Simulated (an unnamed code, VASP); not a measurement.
# GeS: VASP beside the unnamed code, part 2 of 2

Aim: how closely do two programs agree when they are given the same cell, functional and k mesh? The cell is taken from a series of runs on this material, whose earlier steps may have relaxed, scaled, displaced or heated it; both programs get it as it stands.

VASP 6.6.1 and the unnamed code.

So far: The structure; the unnamed code: dielectric response, PBEsol.

In doubt: the program warns that the response may not be converged on this k-mesh (step 2), which bears on dielectric and field responses.

**3. VASP: dielectric response, PBEsol**

Level of this step: PBEsol; plane waves and PAW (Ge_d, S) (VASP).

The same cell, functional and mesh now go to VASP, with its own data sets.

Lines of VASP's logs that name or quote its potential files are left out.

INCAR

```
SYSTEM = GeS
PREC = Accurate
ENCUT = 410
EDIFF = 1E-08
NELM = 120
ISMEAR = 0
SIGMA = 0.01
LREAL = .FALSE.
ALGO = Normal
GGA = PS
NBANDS = 49
LORBIT = 11
LWAVE = .FALSE.
LCHARG = .FALSE.
ISIF = 2
LEPSILON = .TRUE.
LASPH = .TRUE.
GGA_COMPAT = .FALSE.
EFERMI = MIDGAP
KPAR = 2
```

POSCAR

```
GeS
1.0
   10.3321190389      0.0000000000      0.0000000000
    0.0000000000      3.6646712798      0.0000000000
    0.0000000000      0.0000000000      4.1613829310
Ge S
4 4
Direct
    0.8800365152      0.7500000000      0.8811891527
    0.6199634848      0.2500000000      0.3811891527
    0.3800365152      0.7500000000      0.6188108473
    0.1199634848      0.2500000000      0.1188108473
    0.1484277237      0.7500000000      0.5019266964
    0.3515722763      0.2500000000      0.0019266964
    0.6484277237      0.7500000000      0.9980733036
    0.8515722763      0.2500000000      0.4980733036
```

KPOINTS

```
Automatic mesh
0
Gamma
3 6 6
0 0 0
```

The projector-augmented-wave data sets are Ge_d and S (PBE family, release 64).

Launch:

```console
> mpirun -np 2 vasp_std
```

Numbers of over 12 decimals in the logs are rounded to 6 here.

What it wrote:

```text
[banner, memory and clock lines left out]
running    2 mpi-ranks, on    1 nodes
 distrk:  each k-point on    1 cores,    2 groups
 distr:  one band on    1 cores,    1 groups

 POSCAR found type information on POSCAR GeS
 POSCAR found :  2 types and       8 ions
|                                                                             |
|               ----> ADVICE to this user running VASP <----                  |
|                                                                             |
|     You enforced a specific xc type in the INCAR file but a different       |
|     [... a line on the potential file left out ...]
|     I HOPE YOU KNOW WHAT YOU ARE DOING!                                     |
|                                                                             |

 LDA part: xc-table for (Slater+PW92), standard interpolation
 POSCAR, INCAR and KPOINTS ok, starting setup
 FFT: planning ... GRIDC
 FFT: planning ... GRID_SOFT
 FFT: planning ... GRID
 WAVECAR not read
 entering main loop
       N       E                     dE             d eps       ncg     rms          rms(c)
DAV:   1     0.850484280881E+03    0.85048E+03   -0.31822E+04  3931   0.328E+03
DAV:   2     0.129524147733E+03   -0.72096E+03   -0.69123E+03  3144   0.884E+02
DAV:   3    -0.271798140612E+02   -0.15670E+03   -0.14945E+03  3611   0.216E+02
DAV:   4    -0.398904038000E+02   -0.12711E+02   -0.12509E+02  3839   0.683E+01
DAV:   5    -0.403029576487E+02   -0.41255E+00   -0.41134E+00  3686   0.128E+01    0.132E+01
DAV:   6    -0.397116651545E+02    0.59129E+00   -0.11694E+00  4395   0.649E+00    0.843E+00
DAV:   7    -0.396801941349E+02    0.31471E-01   -0.52852E-01  4206   0.299E+00    0.122E+00
DAV:   8    -0.396688009672E+02    0.11393E-01   -0.70908E-02  4294   0.197E+00    0.408E-01
DAV:   9    -0.396690469275E+02   -0.24596E-03   -0.75432E-03  3638   0.428E-01    0.145E-01
DAV:  10    -0.396690965493E+02   -0.49622E-04   -0.56067E-04  4271   0.129E-01    0.622E-02
DAV:  11    -0.396691119095E+02   -0.15360E-04   -0.48811E-05  4334   0.475E-02    0.160E-02
DAV:  12    -0.396691116310E+02    0.27852E-06   -0.95197E-06  3902   0.153E-02    0.620E-03
DAV:  13    -0.396691119202E+02   -0.28924E-06   -0.18252E-06  3754   0.783E-03    0.198E-03
DAV:  14    -0.396691118605E+02    0.59750E-07   -0.25847E-07  3759   0.382E-03    0.132E-03
DAV:  15    -0.396691118209E+02    0.39568E-07   -0.51775E-08  3164   0.142E-03    0.457E-04
DAV:  16    -0.396691118062E+02    0.14716E-07   -0.76735E-09  2240   0.713E-04    0.201E-04
DAV:  17    -0.396691118051E+02    0.10532E-08   -0.17329E-09  2079   0.340E-04
   1 F= -.39669112E+02 E0= -.39669112E+02  d E =0.000000E+00
 Linear response reoptimize wavefunctions to high precision
DAV:   1    -0.396691118049E+02    0.29104E-09   -0.55276E-10  2023   0.246E-04
DAV:   2    -0.396691118049E+02   -0.67303E-10   -0.21820E-10  1959   0.106E-04
 Linear response G [H, r] |phi>, progress :
  Direction:   1
       N       E                     dE             d eps       ncg     rms
RMM:   1    -0.944244228999E+02   -0.94424E+02    0.68029E+03  3149   0.104E+03
RMM:   2    -0.195865808475E+03   -0.10144E+03   -0.21486E+02  6255   0.459E+01
RMM:   3    -0.197808745167E+03   -0.19429E+01   -0.15674E+01  6913   0.128E+01
RMM:   4    -0.197925826484E+03   -0.11708E+00   -0.11034E+00  6414   0.325E+00
RMM:   5    -0.197949148965E+03   -0.23322E-01   -0.19260E-01  7051   0.108E+00
RMM:   6    -0.197951091761E+03   -0.19428E-02   -0.25222E-02  7204   0.318E-01
RMM:   7    -0.197951517923E+03   -0.42616E-03    0.29922E-03  8230   0.122E-01
RMM:   8    -0.197951549495E+03   -0.31572E-04   -0.51259E-03  8482   0.666E-02
RMM:   9    -0.197951545414E+03    0.40808E-05    0.31406E-05  8463   0.508E-02
RMM:  10    -0.197951568968E+03   -0.23553E-04    0.16747E-03  8355   0.449E-02
RMM:  11    -0.197951550282E+03    0.18686E-04   -0.38034E-04  8269   0.429E-02
RMM:  12    -0.197951551016E+03   -0.73470E-06    0.11940E-04  8219   0.420E-02
RMM:  13    -0.197951556917E+03   -0.59005E-05   -0.53780E-04  8137   0.417E-02
 Linear response G [H, r] |phi>, progress :
  Direction:   2
       N       E                     dE             d eps       ncg     rms
RMM:   1    -0.918883068429E+02   -0.91888E+02    0.65532E+03  3188   0.103E+03
RMM:   2    -0.192149649485E+03   -0.10026E+03   -0.17401E+02  6170   0.443E+01
RMM:   3    -0.193729954767E+03   -0.15803E+01   -0.11230E+01  6874   0.118E+01
RMM:   4    -0.193817344273E+03   -0.87390E-01   -0.91694E-01  6571   0.303E+00
RMM:   5    -0.193834552519E+03   -0.17208E-01   -0.16025E-01  7110   0.978E-01
RMM:   6    -0.193835558564E+03   -0.10060E-02   -0.21588E-02  7283   0.298E-01
RMM:   7    -0.193835984682E+03   -0.42612E-03   -0.85041E-03  7978   0.113E-01
RMM:   8    -0.193836037562E+03   -0.52881E-04   -0.76372E-03  8429   0.614E-02
[...]
Linear response to external field (no local field effect), progress :
  Direction:   1
       N       E                     dE             d eps       ncg     rms          rms(c)
RMM:   1    -0.684832158959E+00   -0.68483E+00    0.26221E+01  3281   0.308E+01
RMM:   2    -0.812494053324E+01   -0.74401E+01   -0.22356E+00  6694   0.280E+00
RMM:   3    -0.817126451896E+01   -0.46324E-01   -0.90903E-02  6355   0.563E-01
RMM:   4    -0.817396476387E+01   -0.27002E-02   -0.12363E-02  6577   0.142E-01
[...]
RMM:   9    -0.672684305475E+01    0.70420E-07    0.10796E-05  6764   0.131E-03
RMM:  10    -0.672684317522E+01   -0.12047E-06   -0.24605E-05  6480   0.124E-03
RMM:  11    -0.672684311451E+01    0.60705E-07    0.12022E-06  6056   0.123E-03
RMM:  12    -0.672684317991E+01   -0.65402E-07   -0.21839E-05  6010   0.123E-03
 change of polarisation eV/A/(eV/A) component  3 :    -0.333     3.677    13.454
 dielectric tensor                  component  3 :    -0.383     4.223    16.451
 Linear response to external field, progress :
  Direction:   1
       N       E                     dE             d eps       ncg     rms          rms(c)
RMM:   1    -0.684832158959E+00   -0.68483E+00    0.26221E+01  3281   0.308E+01
RMM:   2    -0.812454838964E+01   -0.74397E+01   -0.22316E+00  6687   0.280E+00    0.448E+00
RMM:   3    -0.780336513658E+01    0.32118E+00   -0.57355E-01  6420   0.212E+00    0.229E+00
RMM:   4    -0.793998471731E+01   -0.13662E+00   -0.47453E-01  6316   0.204E+00    0.679E-01
RMM:   5    -0.800902257346E+01   -0.69038E-01   -0.78858E-02  5909   0.933E-01    0.210E-01
RMM:   6    -0.802778812389E+01   -0.18766E-01    0.25600E-03  5884   0.359E-01    0.903E-02
RMM:   7    -0.803342953496E+01   -0.56414E-02    0.70755E-03  5999   0.205E-01    0.251E-02
RMM:   8    -0.803297251743E+01    0.45702E-03    0.11902E-02  5987   0.821E-02    0.139E-02
RMM:   9    -0.803458630909E+01   -0.16138E-02    0.84210E-03  6287   0.444E-02    0.568E-03
RMM:  10    -0.803512597340E+01   -0.53966E-03    0.55577E-03  6332   0.227E-02    0.182E-03
RMM:  11    -0.803540304539E+01   -0.27707E-03    0.28320E-03  6286   0.124E-02    0.826E-04
RMM:  12    -0.803556093122E+01   -0.15789E-03    0.10595E-03  6344   0.579E-03    0.409E-04
RMM:  13    -0.803567240836E+01   -0.11148E-03   -0.21367E-05  6531   0.325E-03    0.222E-04
RMM:  14    -0.803570437940E+01   -0.31971E-04   -0.39031E-04  6495   0.174E-03    0.425E-05
RMM:  15    -0.803573199353E+01   -0.27614E-04   -0.66847E-04  6213   0.130E-03    0.369E-05
RMM:  16    -0.803572646437E+01    0.55292E-05   -0.67062E-04  5894   0.112E-03    0.196E-05
RMM:  17    -0.803572766762E+01   -0.12033E-05   -0.66910E-04  5580   0.105E-03    0.174E-05
RMM:  18    -0.803571401116E+01    0.13656E-04   -0.51827E-04  5320   0.993E-04    0.116E-05
RMM:  19    -0.803571727557E+01   -0.32644E-05   -0.55874E-04  5345   0.974E-04    0.102E-05
RMM:  20    -0.803571275841E+01    0.45172E-05   -0.48595E-04  5231   0.966E-04    0.108E-05
RMM:  21    -0.803571507268E+01   -0.23143E-05   -0.54771E-04  5135   0.961E-04    0.109E-05
 change of polarisation eV/A/(eV/A) component  1 :    15.332    -0.277    -0.325
 dielectric tensor                  component  1 :    18.607    -0.318    -0.373
 Linear response to external field, progress :
  Direction:   2
       N       E                     dE             d eps       ncg     rms          rms(c)
RMM:   1    -0.636078418329E+00   -0.63608E+00    0.23785E+01  3265   0.297E+01
RMM:   2    -0.681038281774E+01   -0.61743E+01   -0.18393E+00  6630   0.275E+00    0.447E+00
RMM:   3    -0.658689623555E+01    0.22349E+00   -0.24983E-01  6313   0.206E+00    0.238E+00
RMM:   4    -0.679412603029E+01   -0.20723E+00   -0.30760E-01  6612   0.229E+00    0.429E-01
RMM:   5    -0.683863574294E+01   -0.44510E-01   -0.17748E-02  5829   0.497E-01    0.720E-02
RMM:   6    -0.684947157590E+01   -0.10836E-01   -0.19986E-03  6039   0.166E-01    0.388E-02
RMM:   7    -0.685008255434E+01   -0.61098E-03   -0.26010E-04  6364   0.839E-02    0.241E-02
RMM:   8    -0.685104407935E+01   -0.96153E-03    0.74662E-05  6324   0.467E-02    0.460E-03
RMM:   9    -0.685092978644E+01    0.11429E-03    0.22500E-04  6182   0.223E-02    0.155E-03
RMM:  10    -0.685118612203E+01   -0.25634E-03    0.20765E-04  6288   0.136E-02    0.978E-04
RMM:  11    -0.685116618704E+01    0.19935E-04    0.17539E-04  6510   0.878E-03    0.562E-04
RMM:  12    -0.685115317931E+01    0.13008E-04    0.14900E-04  6667   0.584E-03    0.419E-04
RMM:  13    -0.685116195420E+01   -0.87749E-05    0.65904E-05  6566   0.357E-03    0.323E-04
RMM:  14    -0.685114596637E+01    0.15988E-04    0.45702E-05  6613   0.232E-03    0.404E-04
RMM:  15    -0.685114609860E+01   -0.13222E-06    0.29061E-05  6297   0.175E-03    0.153E-04
RMM:  16    -0.685114800349E+01   -0.19049E-05    0.15661E-05  5662   0.138E-03    0.176E-04
RMM:  17    -0.685114776124E+01    0.24226E-06    0.14289E-05  5473   0.119E-03    0.162E-04
RMM:  18    -0.685114942942E+01   -0.16682E-05    0.40492E-06  5241   0.111E-03    0.167E-04
 change of polarisation eV/A/(eV/A) component  2 :    -0.280    12.835     3.504
 dielectric tensor                  component  2 :    -0.321    15.740     4.024
 Linear response to external field, progress :
  Direction:   3
       N       E                     dE             d eps       ncg     rms          rms(c)
RMM:   1    -0.633042275762E+00   -0.63304E+00    0.24400E+01  3268   0.311E+01
RMM:   2    -0.668946778089E+01   -0.60564E+01   -0.18024E+00  6575   0.278E+00    0.436E+00
RMM:   3    -0.629596143999E+01    0.39351E+00   -0.73679E-01  6577   0.257E+00    0.210E+00
RMM:   4    -0.637313035995E+01   -0.77169E-01   -0.16458E-01  6072   0.175E+00    0.892E-01
RMM:   5    -0.648463969272E+01   -0.11151E+00   -0.28018E-02  6194   0.102E+00    0.214E-01
RMM:   6    -0.649997055995E+01   -0.15331E-01   -0.47946E-03  5833   0.392E-01    0.116E-01
RMM:   7    -0.651372942866E+01   -0.13759E-01   -0.12376E-03  6518   0.207E-01    0.471E-02
RMM:   8    -0.651240091903E+01    0.13285E-02    0.29302E-04  6113   0.420E-02    0.249E-02
RMM:   9    -0.651306790083E+01   -0.66698E-03   -0.77837E-05  6320   0.232E-02    0.351E-03
RMM:  10    -0.651309051974E+01   -0.22619E-04   -0.24261E-04  6445   0.855E-03    0.266E-03
RMM:  11    -0.651309276937E+01   -0.22496E-05    0.20600E-05  6653   0.366E-03    0.103E-03
RMM:  12    -0.651304572308E+01    0.47046E-04    0.50658E-04  6873   0.189E-03    0.247E-04
RMM:  13    -0.651306691141E+01   -0.21188E-04    0.31375E-04  6313   0.147E-03    0.133E-04
RMM:  14    -0.651306091501E+01    0.59964E-05    0.46536E-04  6605   0.124E-03    0.356E-05
RMM:  15    -0.651307895459E+01   -0.18040E-04    0.25693E-04  5734   0.112E-03    0.161E-05
RMM:  16    -0.651305385314E+01    0.25101E-04    0.55470E-04  5458   0.109E-03    0.446E-06
 change of polarisation eV/A/(eV/A) component  3 :    -0.324     3.411    12.337
 dielectric tensor                  component  3 :    -0.372     3.917    15.169
 Born effective charges drift removed
```

Parts of OUTCAR (step 3):

```text
ion  position               nearest neighbor table
   1  0.880  0.750  0.881-   7 2.44   8 2.45   8 2.45
   2  0.620  0.250  0.381-   8 2.44   7 2.45   7 2.45
   3  0.380  0.750  0.619-   5 2.44   6 2.45   6 2.45
   4  0.120  0.250  0.119-   6 2.44   5 2.45   5 2.45
   5  0.148  0.750  0.502-   3 2.44   4 2.45   4 2.45
   6  0.352  0.250  0.002-   4 2.44   3 2.45   3 2.45
   7  0.648  0.750  0.998-   1 2.44   2 2.45   2 2.45
   8  0.852  0.250  0.498-   2 2.44   1 2.45   1 2.45

  LATTYP: Found a simple orthorhombic cell.
 ALAT       =     3.6646712798
 B/A-ratio  =     1.1355405747
 C/A-ratio  =     2.8193849462

 Subroutine GETGRP returns: Found  8 space group operations
 (whereof  2 operations were pure point group operations)

The static configuration has the point symmetry S_2 .
 The point group associated with its full space group is D_2h.

 Found     32 irreducible k-points:

   k-points           NKPTS =     32   k-points in BZ     NKDIM =     32   number of bands    NBANDS=     49

   dimension x,y,z NGX =    70 NGY =   24 NGZ =   28
   dimension x,y,z NGXF=   140 NGYF=   48 NGZF=   56

   ENCUT  =  410.0 eV  30.13 Ry    5.49 a.u.  17.06  6.05  6.87*2*pi/ulx,y,z

   NELECT =      80.0000    total number of electrons

 k-points in reciprocal lattice and weights: Automatic mesh
   0.00000000  0.00000000  0.00000000       0.009
   0.33333333  0.00000000  0.00000000       0.019
   0.00000000  0.16666667  0.00000000       0.019
   0.33333333  0.16666667  0.00000000       0.037
   0.00000000  0.33333333  0.00000000       0.019
   0.33333333  0.33333333  0.00000000       0.037
   0.00000000  0.50000000  0.00000000       0.009
   0.33333333  0.50000000  0.00000000       0.019
   0.00000000  0.00000000  0.16666667       0.019
[...]
0.00000000  0.50000000  0.50000000       0.009
   0.33333333  0.50000000  0.50000000       0.019

 average (electrostatic) potential at core
       1 -73.4245       2 -73.4245       3 -73.4245       4 -73.4245       5 -86.2257
       6 -86.2257       7 -86.2257       8 -86.2257

  Total       -0.3549489     -0.3173691     -0.2477768      0.0000000      0.0000000      0.0000000
  in kB       -3.6092275     -3.2271049     -2.5194697      0.0000000      0.0000000      0.0000000
  external PRESSURE =      -3.1186007 kB  Pullay stress =       0.0000000 kB

  energy-cutoff  :      410.00
  volume of cell :      157.57
      direct lattice vectors                 reciprocal lattice vectors
    10.332119039  0.000000000  0.000000000     0.096785567  0.000000000  0.000000000
     0.000000000  3.664671280  0.000000000     0.000000000  0.272875771  0.000000000
     0.000000000  0.000000000  4.161382931     0.000000000  0.000000000  0.240304730

 POSITION                                       TOTAL-FORCE (eV/Angst)
 -----------------------------------------------------------------------------------
      9.09264      2.74850      3.66697         0.012908     -0.000000      0.013361
      6.40554      0.91617      1.58627        -0.012908     -0.000000      0.013361
      3.92658      2.74850      2.57511         0.012908     -0.000000     -0.013361
      1.23948      0.91617      0.49442        -0.012908     -0.000000     -0.013361
      1.53357      2.74850      2.08871        -0.020295      0.000000      0.019640
      3.63249      0.91617      0.00802         0.020295     -0.000000      0.019640
      6.69963      2.74850      4.15337        -0.020295     -0.000000     -0.019640
      8.79855      0.91617      2.07267         0.020295     -0.000000     -0.019640
 -----------------------------------------------------------------------------------
    total drift:                                0.000000      0.000000      0.000000

 MACROSCOPIC STATIC DIELECTRIC TENSOR (including local field effects in DFT)
 ------------------------------------------------------
          18.607167     0.000000     0.000000
           0.000000    15.740313     0.000000
           0.000000     0.000000    15.168657
 ------------------------------------------------------

 PIEZOELECTRIC TENSOR (including local field effects)  for field in x, y, z        (C/m^2)
          XX          YY          ZZ          XY          YZ          ZX
  --------------------------------------------------------------------------------
  x     0.00000     0.00000     0.00000     0.00000     0.00000     0.00000
  y     0.00000     0.00000     0.00000     0.00000     0.00000     0.00000
  z     0.00000     0.00000     0.00000     0.00000     0.00000     0.00000

 BORN EFFECTIVE CHARGES (including local field effects) (in |e|, cummulative output)
 ---------------------------------------------------------------------------------
 ion    1
    1     3.33781     0.00000     0.15462
    2     0.00000     3.42518     0.00000
    3    -0.71546     0.00000     2.81568
 ion    2
    1     3.33781     0.00000    -0.15462
    2     0.00000     3.42518     0.00000
    3     0.71546     0.00000     2.81568
 ion    3
    1     3.33781     0.00000    -0.15462
    2     0.00000     3.42518     0.00000
    3     0.71546     0.00000     2.81568
 ion    4
    1     3.33781     0.00000     0.15462
    2     0.00000     3.42518     0.00000
    3    -0.71546     0.00000     2.81568
 ion    5
    1    -3.33781     0.00000    -0.89922
    2     0.00000    -3.42518     0.00000
    3    -0.80165     0.00000    -2.81568
 ion    6
    1    -3.33781     0.00000     0.89922
    2     0.00000    -3.42518     0.00000
    3     0.80165     0.00000    -2.81568
 ion    7
    1    -3.33781     0.00000     0.89922
    2     0.00000    -3.42518     0.00000
    3     0.80165     0.00000    -2.81568
 ion    8
    1    -3.33781     0.00000    -0.89922
    2     0.00000    -3.42518     0.00000
    3    -0.80165     0.00000    -2.81568
```

The dielectric response converges more slowly with the mesh than energies do, so tensor and charges may still move on a finer one.

**4. Side by side**

Known differences besides the potentials themselves: fixed occupations in the unnamed code, narrow Gaussian smearing in VASP; VASP's response is taken on the typed mesh, the unnamed code refines its own for the field response alone; the cutoff is 420 eV in the unnamed code and 410 eV in VASP; the unnamed code makes its cores anew for this functional, VASP keeps those of its PBE data sets. Total energies have different zeros and are not compared.

The two programs side by side:

```tsv
quantity	unnamed code	VASP	difference
ε∞ xx	16.12	18.61	-13.39 %
ε∞ yy	16.64	15.74	+5.72 %
ε∞ zz	15.00	15.17	-1.10 %
```

**5. Outcome**

```
difference in ε∞ xx (dielectric response, PBEsol) : -13 %
```

In words: The difference in ε∞ xx is -13 % (dielectric response, PBEsol), beyond the 5 % picked in this series as the mark of a large difference. Such differences can come from data sets, numerical settings and the points named under the comparisons, not from the functional's error against experiment.

[Lines on the potential files, build, host, timing and source positions are cut from VASP's logs without a mark.]

[Logs are printed without paths, hosts, clocks, repeated set-up lines and the standing remarks that a program may print on its own settings, such as how far it seeks lower states.]

[Hosts, paths, dates, database ids (printed as entryN), source tags and the programs' standing remarks are cut or masked in the printed files.]

[VASP runs that did not converge can be left out without a line of their own.]
